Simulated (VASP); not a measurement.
# Li3Mg (Pmm2) in VASP: notebook

Aim: see how the results for Li3Mg move with the level of theory and the settings. Levels: BLYP+D3(BJ), PBEsol, LDA. Tasks: relaxation of cell and atoms.

Everything below comes from runs of VASP 6.6.1. Logs are shortened: lines on timing, memory, paths and dates and some standing lists are left out, and cuts for length are marked.

**1. The structure**

Symmetry: Pmm2, No. 25, orthorhombic system. The conventional cell has a = 3.051 Å, b = 5.055 Å, c = 5.277 Å, α = 90.00°, β = 90.00°, γ = 90.00°. Around Li (site symmetry mm2) lie 10 Li at 3.04 to 3.07 Å and 2 Mg at 3.12 Å. Li (site symmetry mm2) is surrounded by 8 Li at 3.04 to 3.11 Å and 4 Mg at 3.06 Å. Li (site symmetry mm2) is surrounded by 4 Mg at 3.02 to 3.08 Å and 8 Li at 3.05 to 3.11 Å. Mg (site symmetry mm2) is surrounded by 10 Li at 3.02 to 3.12 Å and 2 Mg at 3.05 Å.

The cell comes from a database or a generator and needn't be the stable form of this composition.

**2. Relaxation of cell and atoms, BLYP+D3(BJ)**

Contents of INCAR:

```
SYSTEM = Li3Mg
  AGGAC = 1.0
  AGGAX = 1.0
  ALDAC = 0.0
  ALDAX = 1.0
  ALGO = Normal
  EDIFF = 1E-6
  EDIFFG = -0.05
  ENCUT = 600
  GGA = B5
  IBRION = 2
  ISIF = 3
  ISMEAR = 0
  IVDW = 12
  LASPH = .TRUE.
  LCHARG = .FALSE.
  LREAL = .FALSE.
  LWAVE = .FALSE.
  NELM = 100
  NSW = 60
  PREC = Accurate
  SIGMA = 0.15
  VDW_A1 = 0.4298
  VDW_A2 = 4.2359
  VDW_S6 = 1.0
  VDW_S8 = 2.6996
```

Contents of KPOINTS:

```
k-points
0
G
  8 5 5
  0 0 0
```

Contents of POSCAR:

```
Li3Mg
1.0
    3.0512550000      0.0000000000      0.0000000000
    0.0000000000      5.0552670000      0.0000000000
    0.0000000000      0.0000000000      5.2769430000
Li Mg
3 1
Direct
    0.0000000000      0.0000000000      0.9945250000
    0.5000000000      0.0000000000      0.4934040000
    0.5000000000      0.5000000000      0.8360070000
    0.0000000000      0.5000000000      0.3427310000
```

Potentials or basis: VASP PAW PBE potentials, release 64 (Li_sv, Mg).

On the command line:

```console
$ cat potpaw_PBE.64/Li_sv/POTCAR potpaw_PBE.64/Mg/POTCAR > POTCAR
$ mpirun -np 1 vasp_std > vasp.out
```

OUTCAR:

```text
SYSTEM = Li3Mg
   EDIFF = 1E-6
   EDIFFG = -0.05
   ENCUT = 600
   GGA = B5
   IBRION = 2
   ISIF = 3
   ISMEAR = 0
   IVDW = 12
   LASPH = .TRUE.
   LREAL = .FALSE.
   NELM = 100
   NSW = 60
   PREC = Accurate
 IVDW          = 12

 ion  position               nearest neighbor table
   1  0.000  0.000  0.995-   4 3.12   4 3.12
   2  0.500  0.000  0.493-   4 3.06   4 3.06   4 3.06   4 3.06
   3  0.500  0.500  0.836-   4 3.02   4 3.02   4 3.08   4 3.08
   4  0.000  0.500  0.343-   3 3.02   3 3.02   2 3.06   2 3.06   2 3.06   2 3.06   3 3.08   3 3.08
                             1 3.12   1 3.12

  LATTYP: Found a simple orthorhombic cell.
 ALAT       =     3.0512550000
 B/A-ratio  =     1.6567828648
 C/A-ratio  =     1.7294336265

  Lattice vectors:

 A1 = (   3.0512550000,   0.0000000000,   0.0000000000)
 A2 = (   0.0000000000,   5.0552670000,   0.0000000000)
 A3 = (   0.0000000000,   0.0000000000,   5.2769430000)

Analysis of symmetry for initial positions (statically):
=====================================================================
 Subroutine PRICEL returns:
 Original cell was already a primitive cell.

 Routine SETGRP: Setting up the symmetry group for a
 simple orthorhombic supercell.

 Subroutine GETGRP returns: Found  4 space group operations
 (whereof  4 operations were pure point group operations)
 out of a pool of  8 trial point group operations.

The static configuration has the point symmetry C_2v.

Analysis of symmetry for dynamics (positions and initial velocities):
=====================================================================
 Subroutine PRICEL returns:
 Original cell was already a primitive cell.

 Routine SETGRP: Setting up the symmetry group for a
 simple orthorhombic supercell.

 Subroutine GETGRP returns: Found  4 space group operations
 (whereof  4 operations were pure point group operations)
 out of a pool of  8 trial point group operations.

The dynamic configuration has the point symmetry C_2v.

 Subroutine INISYM returns: Found  4 space group operations
 (whereof  4 operations are pure point group operations),
 and found     1 'primitive' translations

----------------------------------------------------------------------------------------

                                     Primitive cell

  volume of cell :      81.3964

  direct lattice vectors                    reciprocal lattice vectors
     3.051255000  0.000000000  0.000000000     0.327733998  0.000000000  0.000000000
     0.000000000  5.055267000  0.000000000     0.000000000  0.197813488  0.000000000
     0.000000000  0.000000000  5.276943000     0.000000000  0.000000000  0.189503658

[... 81 lines left out ...]
   ISPIN  =      1    spin polarized calculation?
   LNONCOLLINEAR =      F non collinear calculations
   LSORBIT =      F    spin-orbit coupling
   LASPH  =      T    aspherical Exc in radial PAW
   ENCUT  =  600.0 eV  44.10 Ry    6.64 a.u.   6.09 10.10 10.54*2*pi/ulx,y,z
   NELM   =    100;   NELMIN=  2; NELMDL= -5     # of ELM steps
   EDIFF  = 0.1E-05   stopping-criterion for ELM
   LREAL  =      F    real-space projection
   EDIFFG = -.5E-01   stopping-criterion for IOM
   NSW    =     60    number of steps for IOM
   IBRION =      2    ionic relax: 0-MD 1-quasi-New 2-CG
   NFREE  =      1    steps in history (QN), initial steepest desc. (CG)
   ISIF   =      3    stress and relaxation
   ISYM   =      2    0-nonsym 1-usesym 2-fastsym
   POTIM  = 0.5000    time-step for ionic-motion
   TEBEG  =    0.0;   TEEND  =   0.0 temperature during run
   PSTRESS=    0.0 pullay stress
   NELECT =      11.0000    total number of electrons
   NUPDOWN=      -1.0000    fix difference up-down
   EMIN   =  10.00;   EMAX   =-10.00  energy-range for DOS
   EFERMI =   0.00;   METHOD = LEGACY
   ISMEAR =     0;   SIGMA  =   0.15  broadening in eV -4-tet -1-fermi 0-gaus
   EFERMI_NEDOS =   21; number of points for ismear=-14 and -15
   IALGO  =     38    algorithm
   IMIX   =      4    mixing-type and parameters
     AMIX     =   0.40;   BMIX     =  1.00
     AMIX_MAG =   1.60;   BMIX_MAG =  1.00
  volume/ion in A,a.u.               =      20.35       137.32
  Fermi-wavevector in a.u.,A,eV,Ry     =   0.840112  1.587582  9.602840  0.705789
  Thomas-Fermi vector in A             =   1.954441
   LORBIT       =      0    0 simple, 1 ext, 2 COOP (PROOUT), +10 PAW based schemes
   GGA     = B5    functional components
   LHFCALC =     F    Hartree Fock is set to
   AEXX    =    0.0000 exact exchange contribution
   IVDW    =    12    specifies the selected vdW correction
   LEPSILON=     F    determine dielectric tensor
   LRPA    =     F    only Hartree local field effects (RPA)
 conjugate gradient relaxation of ions
 non-spin polarized calculation
 Gauss-broadening in eV      SIGMA  =   0.15
  energy-cutoff  :      600.00
  volume of cell :       81.40
 maximum number of plane-waves:      2756
   NGX = 13   NGY = 21   NGZ = 21

--------------------------------------- Ionic step        1  -------------------------------------------

 number of electron      11.0000013 magnetization

 Free energy of the ion-electron system (eV)
  ---------------------------------------------------
  ext. energy  EPLUGINS =         0.00000000
  ---------------------------------------------------
  free energy    TOTEN  =        -5.68586394 eV

  energy without entropy =       -5.67222776  energy(sigma->0) =       -5.67904585

------------------------ aborting loop because EDIFF is reached ----------------------------------------

 Edisp (eV)   -1.80860

 E8    (eV) :    -1.3120
[... 285 lines left out ...]
--------------------------------------- Ionic step        8  -------------------------------------------

 number of electron      10.9999991 magnetization

 Free energy of the ion-electron system (eV)
  ---------------------------------------------------
  ext. energy  EPLUGINS =         0.00000000
  ---------------------------------------------------
  free energy    TOTEN  =        -5.46983593 eV

  energy without entropy =       -5.45845100  energy(sigma->0) =       -5.46414346

 E-fermi :   2.4227     XC(G=0):  -7.6672

 val. band max:        2.3730402473   @ k =   0.3750   0.0000   0.2000
 cond. band min:       2.4762697894   @ k =   0.0000   0.4000   0.0000
 fundamental gap:      0.1032295421
 Fermi energy:         2.4227382329

 k-point     1 :       0.0000    0.0000    0.0000
  band No.  band energies     occupation
      1     -44.5877      2.00000
      2     -44.4065      2.00000
      3     -44.3566      2.00000
      4      -2.8214      2.00000
      5       1.7611      2.00000
      6       1.7991      2.00000
      7       3.2315      0.00000
      8       4.8045      0.00000
      9       7.3096      0.00000
[... 265 lines left out ...]
 k-point    24 :       0.3750    0.2000    0.2000
  band No.  band energies     occupation
      1     -44.5776      2.00000
      2     -44.3987      2.00000
      3     -44.3487      2.00000
      4      -0.3969      2.00000
      5       2.5404      0.26745
      6       2.9664      0.00000
      7       3.4022      0.00000
      8       6.0603      0.00000
      9       6.4709      0.00000

 [... further k-points ...]

------------------------ aborting loop because EDIFF is reached ----------------------------------------

 Edisp (eV)   -2.21029

 E8    (eV) :    -1.6015
[... 27 lines left out ...]
  FREE ENERGIE OF THE ION-ELECTRON SYSTEM (eV)
  ---------------------------------------------------
  free  energy   TOTEN  =        -7.6801278527 eV

  energy  without entropy=       -7.6687429192  energy(sigma->0) =       -7.67443539

 reached required accuracy - stopping structural energy minimisation
```

It took 2.6 min on 1 thread of Intel Xeon Platinum 8375C at 2.90GHz (Ice Lake), shared host; peak memory 0.24 GiB.

What came out:

- Free energy: -7.6801 eV
- Relaxed volume: 16.66 Å³/atom
- Relaxed cell: a = 2.918 Å, b = 4.700 Å, c = 4.858 Å, α = 90.00°, β = 90.00°, γ = 90.00°
- Space group after relaxing (to 0.05 Å): Pmm2 (No. 25)
- Energy gained by relaxing: 46.4 meV/atom
- Ionic steps: 8
- Pressure after relaxing: 0.0 GPa
- Largest force after relaxing: 0.049 eV/Å
- Band gap on the k mesh: none (metal or under the smearing width)
- Dispersion energy per atom: -0.553 eV

Forces in eV/Å, atoms in the order of the input:
```
Li   0.000  0.000 -0.022
Li   0.000  0.000 -0.046
Li   0.000  0.000  0.019
Mg   0.000  0.000  0.049
```

Step by step:
| step | energy change (eV) | largest force (eV/Å) | pressure (GPa) | volume (Å³) |
| --- | --- | --- | --- | --- |
| 1 | 0.0000 | 0.0441 | -3.37 | 81.40 |
| 2 | -0.0936 | 0.0505 | -2.58 | 76.46 |
| 3 | -0.1799 | 0.0936 | -0.38 | 67.90 |
| 4 | -0.1812 | 0.1073 | 0.10 | 66.56 |
| 5 | -0.1813 | 0.1046 | 0.01 | 66.84 |
| 6 | -0.1829 | 0.0904 | -0.01 | 66.82 |
| 7 | -0.1847 | 0.0570 | -0.05 | 66.76 |
| 8 | -0.1857 | 0.0492 | -0.02 | 66.63 |

Final structure:
```xyz
4
Lattice="2.9183 0.0000 0.0000 0.0000 4.7000 0.0000 0.0000 0.0000 4.8576" Properties=species:S:1:pos:R:3 pbc="T T T"
Li    0.0000    0.0000    4.7924
Li    1.4592    0.0000    2.4043
Li    1.4592    2.3500    4.0896
Mg    0.0000    2.3500    1.6672
```

Caveat: the cutoff is under 1.25 times the usual one of these potentials, so pressure, stress and relaxed cells hold a basis-set (Pulay) error; the volume moved by over 15 % at a fixed basis, so the end points are rough; the PAW data sets were made with another functional, which shifts forces and pressure a little; pairwise dispersion overbinds metals, which lowers pressure and volume; the relaxation stopped at a loose force limit of 0.05 eV/Å, so its end isn't a converged minimum.

(Continued in part 2 of 2.)
